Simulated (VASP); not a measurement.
# ScF3 (Pm-3m) in VASP: settings compared, part 4 of 5

VASP 6.6.1.

### 5 Elastic constants, LDA

The input, POSCAR:

```
ScF3
1.0
    4.0124500000      0.0000000000      0.0000000000
    0.0000000000      4.0124500000      0.0000000000
    0.0000000000      0.0000000000      4.0124500000
Sc F
1 3
Direct
    0.0000000000      0.0000000000      0.0000000000
    0.0000000000      0.0000000000      0.5000000000
    0.0000000000      0.5000000000      0.0000000000
    0.5000000000      0.0000000000      0.0000000000
```

The input, INCAR.step1:

```
SYSTEM = ScF3
PREC = Accurate
ENCUT = 600
EDIFF = 1E-8
ISMEAR = -1
SIGMA = 0.05
LREAL = .FALSE.
LASPH = .TRUE.
NELM = 100
ALGO = Normal
ISIF = 3
LWAVE = .FALSE.
LCHARG = .FALSE.
IBRION = 2
NSW = 40
EDIFFG = -0.002
```

The input, INCAR.step2:

```
SYSTEM = ScF3
PREC = Accurate
ENCUT = 600
EDIFF = 1E-8
ISMEAR = -1
SIGMA = 0.05
LREAL = .FALSE.
LASPH = .TRUE.
NELM = 100
ALGO = Normal
ISIF = 3
LWAVE = .FALSE.
LCHARG = .FALSE.
IBRION = 6
NFREE = 2
POTIM = 0.015
NSW = 1
```

The input, KPOINTS:

```
regular mesh
0
G
  5 5 5
  0 0 0
```

Potentials or basis: VASP PAW LDA potentials, release 64 (Sc_sv, F).

Started as:

```console
> cat potpaw_LDA.64/Sc_sv/POTCAR potpaw_LDA.64/F/POTCAR > POTCAR
> cp INCAR.step1 INCAR
> mpirun -np 1 vasp_std > vasp.out
> cp CONTCAR POSCAR
> cp INCAR.step2 INCAR
> mpirun -np 1 vasp_std > vasp.out
```

OUTCAR:

```text
SYSTEM = ScF3
   PREC = Accurate
   ENCUT = 600
   EDIFF = 1E-8
   ISMEAR = -1
   LREAL = .FALSE.
   LASPH = .TRUE.
   NELM = 100
   ISIF = 3
   IBRION = 6
   NFREE = 2
   POTIM = 0.015
   NSW = 1

 ion  position               nearest neighbor table
   1  0.000  0.000  0.000-   2 1.99   3 1.99   4 1.99   2 1.99   3 1.99   4 1.99
   2  0.000  0.000  0.500-   1 1.99   1 1.99
   3  0.000  0.500  0.000-   1 1.99   1 1.99
   4  0.500  0.000  0.000-   1 1.99   1 1.99

  LATTYP: Found a simple cubic cell.
 ALAT       =     3.9803919154

  Lattice vectors:

 A1 = (   3.9803919154,   0.0000000000,   0.0000000000)
 A2 = (   0.0000000000,   3.9803919154,   0.0000000000)
 A3 = (   0.0000000000,   0.0000000000,   3.9803919154)

Analysis of symmetry for initial positions (statically):
=====================================================================
 Subroutine PRICEL returns:
 Original cell was already a primitive cell.

 Routine SETGRP: Setting up the symmetry group for a
 simple cubic supercell.

 Subroutine GETGRP returns: Found 48 space group operations
 (whereof 48 operations were pure point group operations)
 out of a pool of 48 trial point group operations.

The static configuration has the point symmetry O_h .

Analysis of symmetry for dynamics (positions and initial velocities):
=====================================================================
 Subroutine PRICEL returns:
 Original cell was already a primitive cell.

 Routine SETGRP: Setting up the symmetry group for a
 simple cubic supercell.

 Subroutine GETGRP returns: Found 48 space group operations
 (whereof 48 operations were pure point group operations)
 out of a pool of 48 trial point group operations.

The dynamic configuration has the point symmetry O_h .

 Subroutine INISYM returns: Found 48 space group operations
 (whereof 48 operations are pure point group operations),
 and found     1 'primitive' translations

----------------------------------------------------------------------------------------

                                     Primitive cell

  volume of cell :      63.0634

  direct lattice vectors                    reciprocal lattice vectors
     3.980391915  0.000000000  0.000000000     0.251231542  0.000000000  0.000000000
     0.000000000  3.980391915  0.000000000     0.000000000  0.251231542  0.000000000
     0.000000000  0.000000000  3.980391915     0.000000000  0.000000000  0.251231542

  length of vectors
     3.980391915  3.980391915  3.980391915     0.251231542  0.251231542  0.251231542

  position of ions in fractional coordinates (direct lattice)
     0.000000000  0.000000000  0.000000000
     0.000000000  0.000000000  0.500000000
     0.000000000  0.500000000  0.000000000
     0.500000000  0.000000000  0.000000000

  ion indices of the primitive-cell ions
   primitive index   ion index
                 1           1
                 2           2
[... 118 lines left out ...]
  in kB        0.2642832      0.2642832      0.2642832      0.0000000     -0.0000000      0.0000000
  external PRESSURE =       0.2642832 kB  Pullay stress =       0.0000000 kB
[... 95 lines left out ...]
  FREE ENERGIE OF THE ION-ELECTRON SYSTEM (eV)
  ---------------------------------------------------
  free  energy   TOTEN  =       -29.5798577804 eV

  energy  without entropy=      -29.5798577804  energy(sigma->0) =      -29.57985778

[... ionic steps 4 to 16 ...]

--------------------------------------- Ionic step       17  -------------------------------------------

 number of electron      32.0000006 magnetization

------------------------ aborting loop because EDIFF is reached ----------------------------------------
[... 71 lines left out ...]
--------------------------------------- Ionic step       19  -------------------------------------------

 number of electron      32.0000006 magnetization

 Free energy of the ion-electron system (eV)
  ---------------------------------------------------
  ext. energy  EPLUGINS =         0.00000000
  ---------------------------------------------------
  free energy    TOTEN  =       -29.59163738 eV

  energy without entropy =      -29.59163738  energy(sigma->0) =      -29.59163738

 E-fermi :  -2.6641     XC(G=0):  -8.9804

 val. band max:       -3.8157306431   @ k =   0.4000   0.4000   0.4000
 cond. band min:       2.5540029864   @ k =   0.0000   0.0000   0.0000
 fundamental gap:      6.3697336295
 Fermi energy:        -2.6641249759

 k-point     1 :       0.0000    0.0000    0.0000
  band No.  band energies     occupation
      1     -48.8672      2.00000
      2     -27.9313      2.00000
      3     -27.9291      2.00000
      4     -27.9291      2.00000
      5     -23.4604      2.00000
      6     -23.1743      2.00000
[... 434 lines left out ...]
  FREE ENERGIE OF THE ION-ELECTRON SYSTEM (eV)
  ---------------------------------------------------
  free  energy   TOTEN  =       -29.5916373823 eV

  energy  without entropy=      -29.5916373822  energy(sigma->0) =      -29.59163738

 INTERNAL STRAIN TENSORS FROM STRAINED CELLS
 ============================================

 INTERNAL STRAIN TENSOR FOR ION    1 for displacements in x,y,z  (eV/Angst):
          X           Y           Z          XY          YZ          ZX
  --------------------------------------------------------------------------------
  x     0.00000     0.00000     0.00000     0.00000     0.00000    -0.00000
  y     0.00000     0.00000     0.00000     0.00000     0.00000     0.00000
  z     0.00000     0.00000     0.00000     0.00000     0.00000     0.00000

 INTERNAL STRAIN TENSORS FROM DISPLACED ATOMS
 ============================================

 INTERNAL STRAIN TENSOR FOR ION    1 for displacements in x,y,z  (eV/Angst):
          X           Y           Z          XY          YZ          ZX
  --------------------------------------------------------------------------------
  x     0.00000     0.00000     0.00000     0.00000     0.00000     0.00000
  y     0.00000     0.00000     0.00000     0.00000     0.00000     0.00000
  z     0.00000     0.00000     0.00000     0.00000     0.00000     0.00000

 INTERNAL STRAIN TENSOR FOR ION    4 for displacements in x,y,z  (eV/Angst):
          X           Y           Z          XY          YZ          ZX
  --------------------------------------------------------------------------------
  x     0.00000     0.00000     0.00000     0.00000     0.00000     0.00000
  y     0.00000     0.00000     0.00000     0.00000     0.00000     0.00000
  z     0.00000     0.00000     0.00000     0.00000     0.00000     0.00000

 Eigenvectors and eigenvalues of the dynamical matrix
 ----------------------------------------------------

   1 f  =   15.020015 THz    94.373536 2PiTHz  501.013764 cm-1    62.117762 meV
             X         Y         Z           dx          dy          dz
      0.000000  0.000000  0.000000     0.000000    0.000000   -0.454796
      0.000000  0.000000  1.990196     0.000000    0.000000    0.881293
      0.000000  1.990196  0.000000     0.000000   -0.000000   -0.090784
      1.990196  0.000000  0.000000    -0.000000    0.000000   -0.090784
[... 71 lines left out ...]
  12 f/i=    0.011933 THz     0.074980 2PiTHz    0.398055 cm-1     0.049353 meV
             X         Y         Z           dx          dy          dz
      0.000000  0.000000  0.000000     0.081519    0.176760    0.636223
      0.000000  0.000000  1.990196     0.052747    0.114373    0.413140
      0.000000  1.990196  0.000000     0.052747    0.114781    0.411669
      1.990196  0.000000  0.000000     0.052935    0.114373    0.411669

--------------------------------------------------------------------------------------------------------

 ELASTIC MODULI CONTR FROM IONIC RELAXATION (kBar)
 Direction    XX          YY          ZZ          XY          YZ          ZX
 --------------------------------------------------------------------------------
 XX           0.0000      0.0000      0.0000      0.0000      0.0000      0.0000
 YY           0.0000      0.0000      0.0000      0.0000      0.0000      0.0000
 ZZ           0.0000      0.0000      0.0000      0.0000      0.0000      0.0000
 XY           0.0000      0.0000      0.0000      0.0000      0.0000      0.0000
 YZ           0.0000      0.0000      0.0000      0.0000      0.0000      0.0000
 ZX           0.0000      0.0000      0.0000      0.0000      0.0000      0.0000
 --------------------------------------------------------------------------------

 TOTAL ELASTIC MODULI (kBar)
 Direction    XX          YY          ZZ          XY          YZ          ZX
 --------------------------------------------------------------------------------
 XX        2824.2672    185.7239    185.7239      0.0000      0.0000     -0.0000
 YY         185.7239   2824.2672    185.7239      0.0000     -0.0000     -0.0000
 ZZ         185.7239    185.7239   2824.2672      0.0000     -0.0000     -0.0000
 XY           0.0000      0.0000      0.0000    169.5450      0.0000      0.0000
 YZ           0.0000     -0.0000     -0.0000      0.0000    169.5450      0.0000
 ZX          -0.0000     -0.0000     -0.0000      0.0000      0.0000    169.5450
 --------------------------------------------------------------------------------
```

Wall time 12 min (1 thread of AMD EPYC 7R43 (Zen 3), shared host); peak memory 0.17 GiB.

Results:

```
Relaxed volume                                          : 15.77 Å³/atom
Relaxed cell                                            : a = 3.980 Å, b = 3.980 Å, c = 3.980 Å, α = 90.00°, β = 90.00°, γ = 90.00°
Space group after relaxing (to 0.05 Å)                  : Pm-3m (No. 221)
Elastic constants C11, C12, C44                         : 282, 19, 17 GPa
Voigt bulk modulus                                      : 107 GPa
Highest phonon frequency at Γ, LO-TO splitting left out : 501 cm⁻¹
```

The path:
```
step  energy change (eV)  largest force (eV/Å)  pressure (GPa)  volume (Å³)
   1              0.0000                0.0000           -2.43        64.60
   2             -0.0091                0.0000            1.25        62.34
   3             -0.0119                0.0000            0.00        63.06
```

Final structure:
```
CELL_PARAMETERS angstrom
3.98039 0.00000 0.00000
0.00000 3.98039 0.00000
0.00000 0.00000 3.98039
ATOMIC_POSITIONS crystal
Sc 0.00000 0.00000 0.00000
F 0.00000 0.00000 0.50000
F 0.00000 0.50000 0.00000
F 0.50000 0.00000 0.00000
```

Phonon frequencies in cm⁻¹ (negative: imaginary):
```csv
q point,frequencies
"(0.000, 0.000, 0.000)",0 0 0 124 124 124 187 187 187 501 501 501
```

Elastic tensor in Voigt notation (GPa, in the Cartesian axes of the cell as first typed):
```
282  19  19   0   0   0
 19 282  19   0   0   0
 19  19 282   0   0   0
  0   0   0  17   0   0
  0   0   0   0  17   0
  0   0   0   0   0  17
```

Clamped-ion elastic tensor (GPa):
```
282  19  19   0   0   0
 19 282  19   0   0   0
 19  19 282   0   0   0
  0   0   0  17   0   0
  0   0   0   0  17   0
  0   0   0   0   0  17
```

[end of part 4 of 5]
